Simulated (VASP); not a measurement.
# Th (Im-3m) in VASP: further runs

Th is run at these levels: PBE; tasks: single point.

Everything below comes from runs of VASP 6.6.1. Logs are shortened: lines on timing, memory, paths and dates and some standing lists are left out, and cuts for length are marked.

**1. The cell of the first run**

Symmetry: Im-3m, No. 229, cubic system. Conventional cell: a = 4.144 Å, b = 4.144 Å, c = 4.144 Å, α = 90.00°, β = 90.00°, γ = 90.00°. Within 4.7 Å of Th (site symmetry m-3m) lie 14 Th at 3.59 to 4.14 Å.

This isn't the form of Th at room conditions, which is fcc.

**2. Single point, PBE (35.58 Å³/atom)**

Input file INCAR:

```
SYSTEM = Th
PREC = Accurate
ENCUT = 500
EDIFF = 1E-6
ISMEAR = -1
SIGMA = 0.03
LREAL = .False.
LASPH = .True.
NELM = 200
ALGO = Normal
ISIF = 2
LWAVE = .False.
LCHARG = .False.
GGA = PE
NBANDS = 12
GGA_COMPAT = .False.
LMAXMIX = 6
```

Input file KPOINTS:

```
regular mesh
0
Gamma
  14 14 14
  0 0 0
```

Input file POSCAR:

```
Th
1.0
   -2.0719842413      2.0719842413      2.0719842413
    2.0719842413     -2.0719842413      2.0719842413
    2.0719842413      2.0719842413     -2.0719842413
Th
1
Direct
    0.0000000000      0.0000000000      0.0000000000
```

Potentials or basis: VASP PAW PBE potentials, release 64 (Th).

Command:

```
> cat potpaw_PBE.64/Th/POTCAR > POTCAR
> mpirun -np 1 vasp_std > vasp.out
```

OUTCAR:

```text
SYSTEM = Th
   PREC = Accurate
   ENCUT = 500
   EDIFF = 1E-6
   ISMEAR = -1
   LREAL = .False.
   LASPH = .True.
   NELM = 200
   ISIF = 2
   GGA = PE

 ion  position               nearest neighbor table
   1  0.000  0.000  0.000-

  LATTYP: Found a body centered cubic cell.
 ALAT       =     4.1439684826

  Lattice vectors:

 A1 = (  -2.0719842413,   2.0719842413,   2.0719842413)
 A2 = (   2.0719842413,  -2.0719842413,   2.0719842413)
 A3 = (   2.0719842413,   2.0719842413,  -2.0719842413)

Analysis of symmetry for initial positions (statically):
=====================================================================
 Subroutine PRICEL returns:
 Original cell was already a primitive cell.

 Routine SETGRP: Setting up the symmetry group for a
 body centered cubic supercell.

 Subroutine GETGRP returns: Found 48 space group operations
 (whereof 48 operations were pure point group operations)
 out of a pool of 48 trial point group operations.

The static configuration has the point symmetry O_h .

Analysis of symmetry for dynamics (positions and initial velocities):
=====================================================================
 Subroutine PRICEL returns:
 Original cell was already a primitive cell.

 Routine SETGRP: Setting up the symmetry group for a
 body centered cubic supercell.

 Subroutine GETGRP returns: Found 48 space group operations
 (whereof 48 operations were pure point group operations)
 out of a pool of 48 trial point group operations.

The dynamic configuration has the point symmetry O_h .

 Subroutine INISYM returns: Found 48 space group operations
 (whereof 48 operations are pure point group operations),
 and found     1 'primitive' translations

----------------------------------------------------------------------------------------

                                     Primitive cell

  volume of cell :      35.5811

  direct lattice vectors                    reciprocal lattice vectors
    -2.071984241  2.071984241  2.071984241     0.000000000  0.241314577  0.241314577
     2.071984241 -2.071984241  2.071984241     0.241314577  0.000000000  0.241314577
     2.071984241  2.071984241 -2.071984241     0.241314577  0.241314577  0.000000000

  length of vectors
     3.588781978  3.588781978  3.588781978     0.341270347  0.341270347  0.341270347

  position of ions in fractional coordinates (direct lattice)
     0.000000000  0.000000000  0.000000000

  ion indices of the primitive-cell ions
   primitive index   ion index
                 1           1

----------------------------------------------------------------------------------------

 KPOINTS: regular mesh

Automatic generation of k-mesh.
 Grid dimensions read from file:
 generate k-points for:   14   14   14

 Generating k-lattice:

  Cartesian coordinates                     Fractional coordinates (reciprocal lattice)
     0.000000000  0.017236755  0.017236755     0.071428571  0.000000000  0.000000000
     0.017236755  0.000000000  0.017236755     0.000000000  0.071428571  0.000000000
     0.017236755  0.017236755  0.000000000     0.000000000  0.000000000  0.071428571

  Length of vectors
     0.024376453  0.024376453  0.024376453

  Shift w.r.t. Gamma in fractional coordinates (k-lattice)
     0.000000000  0.000000000  0.000000000

 Subroutine IBZKPT returns following result:
 ===========================================

 Found    104 irreducible k-points:

 Following reciprocal coordinates:
            Coordinates               Weight
  0.000000  0.000000  0.000000      1.000000
  0.071429  0.000000  0.000000     12.000000
  0.142857  0.000000  0.000000     12.000000
  0.214286  0.000000  0.000000     12.000000
  0.285714  0.000000  0.000000     12.000000
  0.357143  0.000000  0.000000     12.000000
[... 16 lines left out ...]
  0.285714  0.285714  0.000000     24.000000
  0.357143  0.285714  0.000000     24.000000
 [... further k-points ...]
   k-points           NKPTS =    104   k-points in BZ     NKDIM =    104   number of bands    NBANDS=     12
   number of dos      NEDOS =    301   number of ions     NIONS =      1
   total plane-waves  NPLWV =  21952
   dimension x,y,z NGX =    28 NGY =   28 NGZ =   28
   dimension x,y,z NGXF=    56 NGYF=   56 NGZF=   56
   ions per type =               1
   NGX,Y,Z   is equivalent  to a cutoff of  12.97, 12.97, 12.97 a.u.
   NGXF,Y,Z  is equivalent  to a cutoff of  25.94, 25.94, 25.94 a.u.
 SYSTEM =  Th
   PREC   = accura    normal or accurate (medium, high low for compatibility)
   ISTART =      0    job   : 0-new  1-cont  2-samecut
   ICHARG =      2    charge: 1-file 2-atom 10-const
   ISPIN  =      1    spin polarized calculation?
   LNONCOLLINEAR =      F non collinear calculations
   LSORBIT =      F    spin-orbit coupling
   LASPH  =      T    aspherical Exc in radial PAW
   ENCUT  =  500.0 eV  36.75 Ry    6.06 a.u.   6.54  6.54  6.54*2*pi/ulx,y,z
   NELM   =    200;   NELMIN=  2; NELMDL= -5     # of ELM steps
   EDIFF  = 0.1E-05   stopping-criterion for ELM
   LREAL  =      F    real-space projection
   EDIFFG = 0.1E-04   stopping-criterion for IOM
   NSW    =      0    number of steps for IOM
   IBRION =     -1    ionic relax: 0-MD 1-quasi-New 2-CG
   NFREE  =      0    steps in history (QN), initial steepest desc. (CG)
   ISIF   =      2    stress and relaxation
   ISYM   =      2    0-nonsym 1-usesym 2-fastsym
   POTIM  = 0.5000    time-step for ionic-motion
   TEBEG  =    0.0;   TEEND  =   0.0 temperature during run
   PSTRESS=    0.0 pullay stress
   NELECT =      12.0000    total number of electrons
   NUPDOWN=      -1.0000    fix difference up-down
   EMIN   =  10.00;   EMAX   =-10.00  energy-range for DOS
   EFERMI =   0.00;   METHOD = LEGACY
   ISMEAR =    -1;   SIGMA  =   0.03  broadening in eV -4-tet -1-fermi 0-gaus
   EFERMI_NEDOS =   21; number of points for ismear=-14 and -15
   IALGO  =     38    algorithm
   IMIX   =      4    mixing-type and parameters
     AMIX     =   0.40;   BMIX     =  1.00
     AMIX_MAG =   1.60;   BMIX_MAG =  1.00
  volume/ion in A,a.u.               =      35.58       240.11
  Fermi-wavevector in a.u.,A,eV,Ry     =   1.139538  2.153415 17.667802  1.298547
  Thomas-Fermi vector in A             =   2.276241
   LORBIT       =      0    0 simple, 1 ext, 2 COOP (PROOUT), +10 PAW based schemes
   GGA     = PE    functional components
   LHFCALC =     F    Hartree Fock is set to
   AEXX    =    0.0000 exact exchange contribution
   IVDW    =     0    specifies the selected vdW correction
   LEPSILON=     F    determine dielectric tensor
   LRPA    =     F    only Hartree local field effects (RPA)
 non-spin polarized calculation
  energy-cutoff  :      500.00
  volume of cell :       35.58
 maximum number of plane-waves:       935
 NGX is ok and might be reduce to    28
   NGX = 13   NGY = 13   NGZ = 13

 number of electron      12.0000001 magnetization

 Free energy of the ion-electron system (eV)
  ---------------------------------------------------
  ext. energy  EPLUGINS =         0.00000000
  ---------------------------------------------------
  free energy    TOTEN  =        -7.25976827 eV

  energy without entropy =       -7.25365035  energy(sigma->0) =       -7.25670931

 E-fermi :   6.7467     XC(G=0): -10.4430

 val. band max:        6.7357971831   @ k =   0.3571   0.2857   0.0000
 cond. band min:       6.7610299324   @ k =   0.1429   0.1429   0.0000
 fundamental gap:      0.0252327493
 Fermi energy:         6.7467011556

 k-point     1 :       0.0000    0.0000    0.0000
  band No.  band energies     occupation
      1     -32.9718      2.00000
      2      -9.9494      2.00000
      3      -9.9494      2.00000
      4      -9.9494      2.00000
      5       2.1625      2.00000
      6       7.9092      0.00000
      7       7.9092      0.00000
      8       7.9092      0.00000
      9       8.0037      0.00000
     10       8.0037      0.00000
     11       8.0037      0.00000
     12       9.6299      0.00000

 k-point     2 :       0.0714    0.0000    0.0000
  band No.  band energies     occupation
      1     -32.9640      2.00000
      2     -10.0544      2.00000
      3      -9.9793      2.00000
      4      -9.9506      2.00000
      5       2.3682      2.00000
      6       7.5235      0.00000
      7       7.5552      0.00000
      8       7.8993      0.00000
      9       8.0708      0.00000
     10       8.3179      0.00000
     11       8.3312      0.00000
     12       9.5745      0.00000

 k-point     3 :       0.1429    0.0000    0.0000
  band No.  band energies     occupation
      1     -32.9421      2.00000
      2     -10.3351      2.00000
      3     -10.0619      2.00000
      4      -9.9541      2.00000
      5       2.9191      2.00000
      6       7.0975      0.00002
      7       7.1607      0.00000
      8       7.8788      0.00000
      9       8.2310      0.00000
     10       8.5705      0.00000
     11       8.6519      0.00000
     12       9.4741      0.00000
[... 286 lines left out ...]
 k-point    23 :       0.2857    0.2857    0.0000
  band No.  band energies     occupation
      1     -32.7977      2.00000
      2     -11.3846      2.00000
      3     -10.9309      2.00000
      4     -10.1739      2.00000
      5       5.2482      2.00000
      6       6.5539      1.99677
      7       7.3435      0.00000
      8       8.3991      0.00000
      9       8.4194      0.00000
     10       8.9430      0.00000
     11       9.3047      0.00000
     12       9.4752      0.00000

 k-point    24 :       0.3571    0.2857    0.0000
  band No.  band energies     occupation
      1     -32.7926      2.00000
      2     -11.3217      2.00000
      3     -11.0599      2.00000
      4     -10.1831      2.00000
      5       5.2872      2.00000
      6       6.7358      1.17976
      7       7.2854      0.00000
      8       8.3436      0.00000
      9       8.5994      0.00000
     10       8.8332      0.00000
     11       9.3923      0.00000
     12       9.4065      0.00000

 [... further k-points ...]

------------------------ aborting loop because EDIFF is reached ----------------------------------------

  FORCE on cell =-STRESS in cart. coord.  units (eV):
  Direction    XX          YY          ZZ          XY          YZ          ZX
  --------------------------------------------------------------------------------------
  -------------------------------------------------------------------------------------
  Total       -0.9456594     -0.9456594     -0.9456594      0.0000000     -0.0000000      0.0000000
  in kB      -42.5819937    -42.5819937    -42.5819937      0.0000000     -0.0000000      0.0000000
  external PRESSURE =     -42.5819937 kB  Pullay stress =       0.0000000 kB

 VOLUME and BASIS-vectors are now :
 -----------------------------------------------------------------------------
  energy-cutoff  :      500.00
  volume of cell :       35.58
      direct lattice vectors                 reciprocal lattice vectors
    -2.071984241  2.071984241  2.071984241     0.000000000  0.241314577  0.241314577
     2.071984241 -2.071984241  2.071984241     0.241314577  0.000000000  0.241314577
     2.071984241  2.071984241 -2.071984241     0.241314577  0.241314577  0.000000000

 POSITION                                       TOTAL-FORCE (eV/Angst)
 -----------------------------------------------------------------------------------
      0.00000      0.00000      0.00000         0.000000     -0.000000      0.000000
 -----------------------------------------------------------------------------------
    total drift:                               -0.000000      0.000000     -0.000000

  FREE ENERGIE OF THE ION-ELECTRON SYSTEM (eV)
  ---------------------------------------------------
  free  energy   TOTEN  =        -7.2597682723 eV

  energy  without entropy=       -7.2536503529  energy(sigma->0) =       -7.25670931
```

Run time: 25 s. Hardware: 1 thread of Intel Xeon Platinum 8488C (Sapphire Rapids), shared host; peak memory 0.2 GiB.

What came out:

| Item | Value |
| --- | --- |
| Free energy | -7.2598 eV |
| Pressure | -4.3 GPa |
| Band gap on the k mesh | zero (bands 6 and 7 overlap by 1.61 eV) |

Caveat: the cell stands under tension; spin-orbit coupling is left out, which moves the levels of the heavy elements.

**3. Single point, PBE (36.45 Å³/atom)**

This run uses another cell than the first one, of 36.45 Å³/atom.

Input file INCAR:

```
SYSTEM = Th
  ALGO = Normal
  EDIFF = 1E-6
  ENCUT = 500
  GGA = PE
  GGA_COMPAT = .False.
  ISIF = 2
  ISMEAR = -1
  LASPH = .True.
  LCHARG = .False.
  LMAXMIX = 6
  LREAL = .False.
  LWAVE = .False.
  NBANDS = 12
  NELM = 200
  PREC = Accurate
  SIGMA = 0.03
```

Input file KPOINTS:

```
k-points
0
Gamma
  14 14 14
  0 0 0
```

Input file POSCAR:

```
Th
1.0
   -2.0886945132      2.0886945132      2.0886945132
    2.0886945132     -2.0886945132      2.0886945132
    2.0886945132      2.0886945132     -2.0886945132
Th
1
Direct
    0.0000000000      0.0000000000      0.0000000000
```

Potentials or basis: VASP PAW PBE potentials, release 64 (Th).

Command:

```
> cat potpaw_PBE.64/Th/POTCAR > POTCAR
> mpirun -np 1 vasp_std > vasp.out
```

Wall time 25 s (1 thread of Intel Xeon Platinum 8488C (Sapphire Rapids), shared host); peak memory 0.2 GiB.

The run converged. Its results:

| Item | Value |
| --- | --- |
| Free energy | -7.2341 eV |
| Pressure | -5.3 GPa |
| Band gap on the k mesh | zero (bands 6 and 7 overlap by 1.59 eV) |

Levels at points of the mesh, in eV from the Fermi level:
| k point | band 4 | band 5 | band 6 | band 7 | band 8 | band 9 |
| --- | --- | --- | --- | --- | --- | --- |
| (0.00, 0.00, 0.00) | -16.79 | -4.56 | 1.16 | 1.16 | 1.16 | 1.24 |
| (0.50, 0.00, 0.00) | -16.81 | -2.62 | -0.65 | 1.19 | 1.45 | 1.90 |
| (0.50, 0.50, 0.50) | -17.91 | -2.40 | -2.40 | 1.46 | 1.82 | 1.82 |

Caveat: the cell stands under tension; spin-orbit coupling is left out, which moves the levels of the heavy elements.

The gap in the log of VASP goes by the Fermi energy; the results here count the filled bands.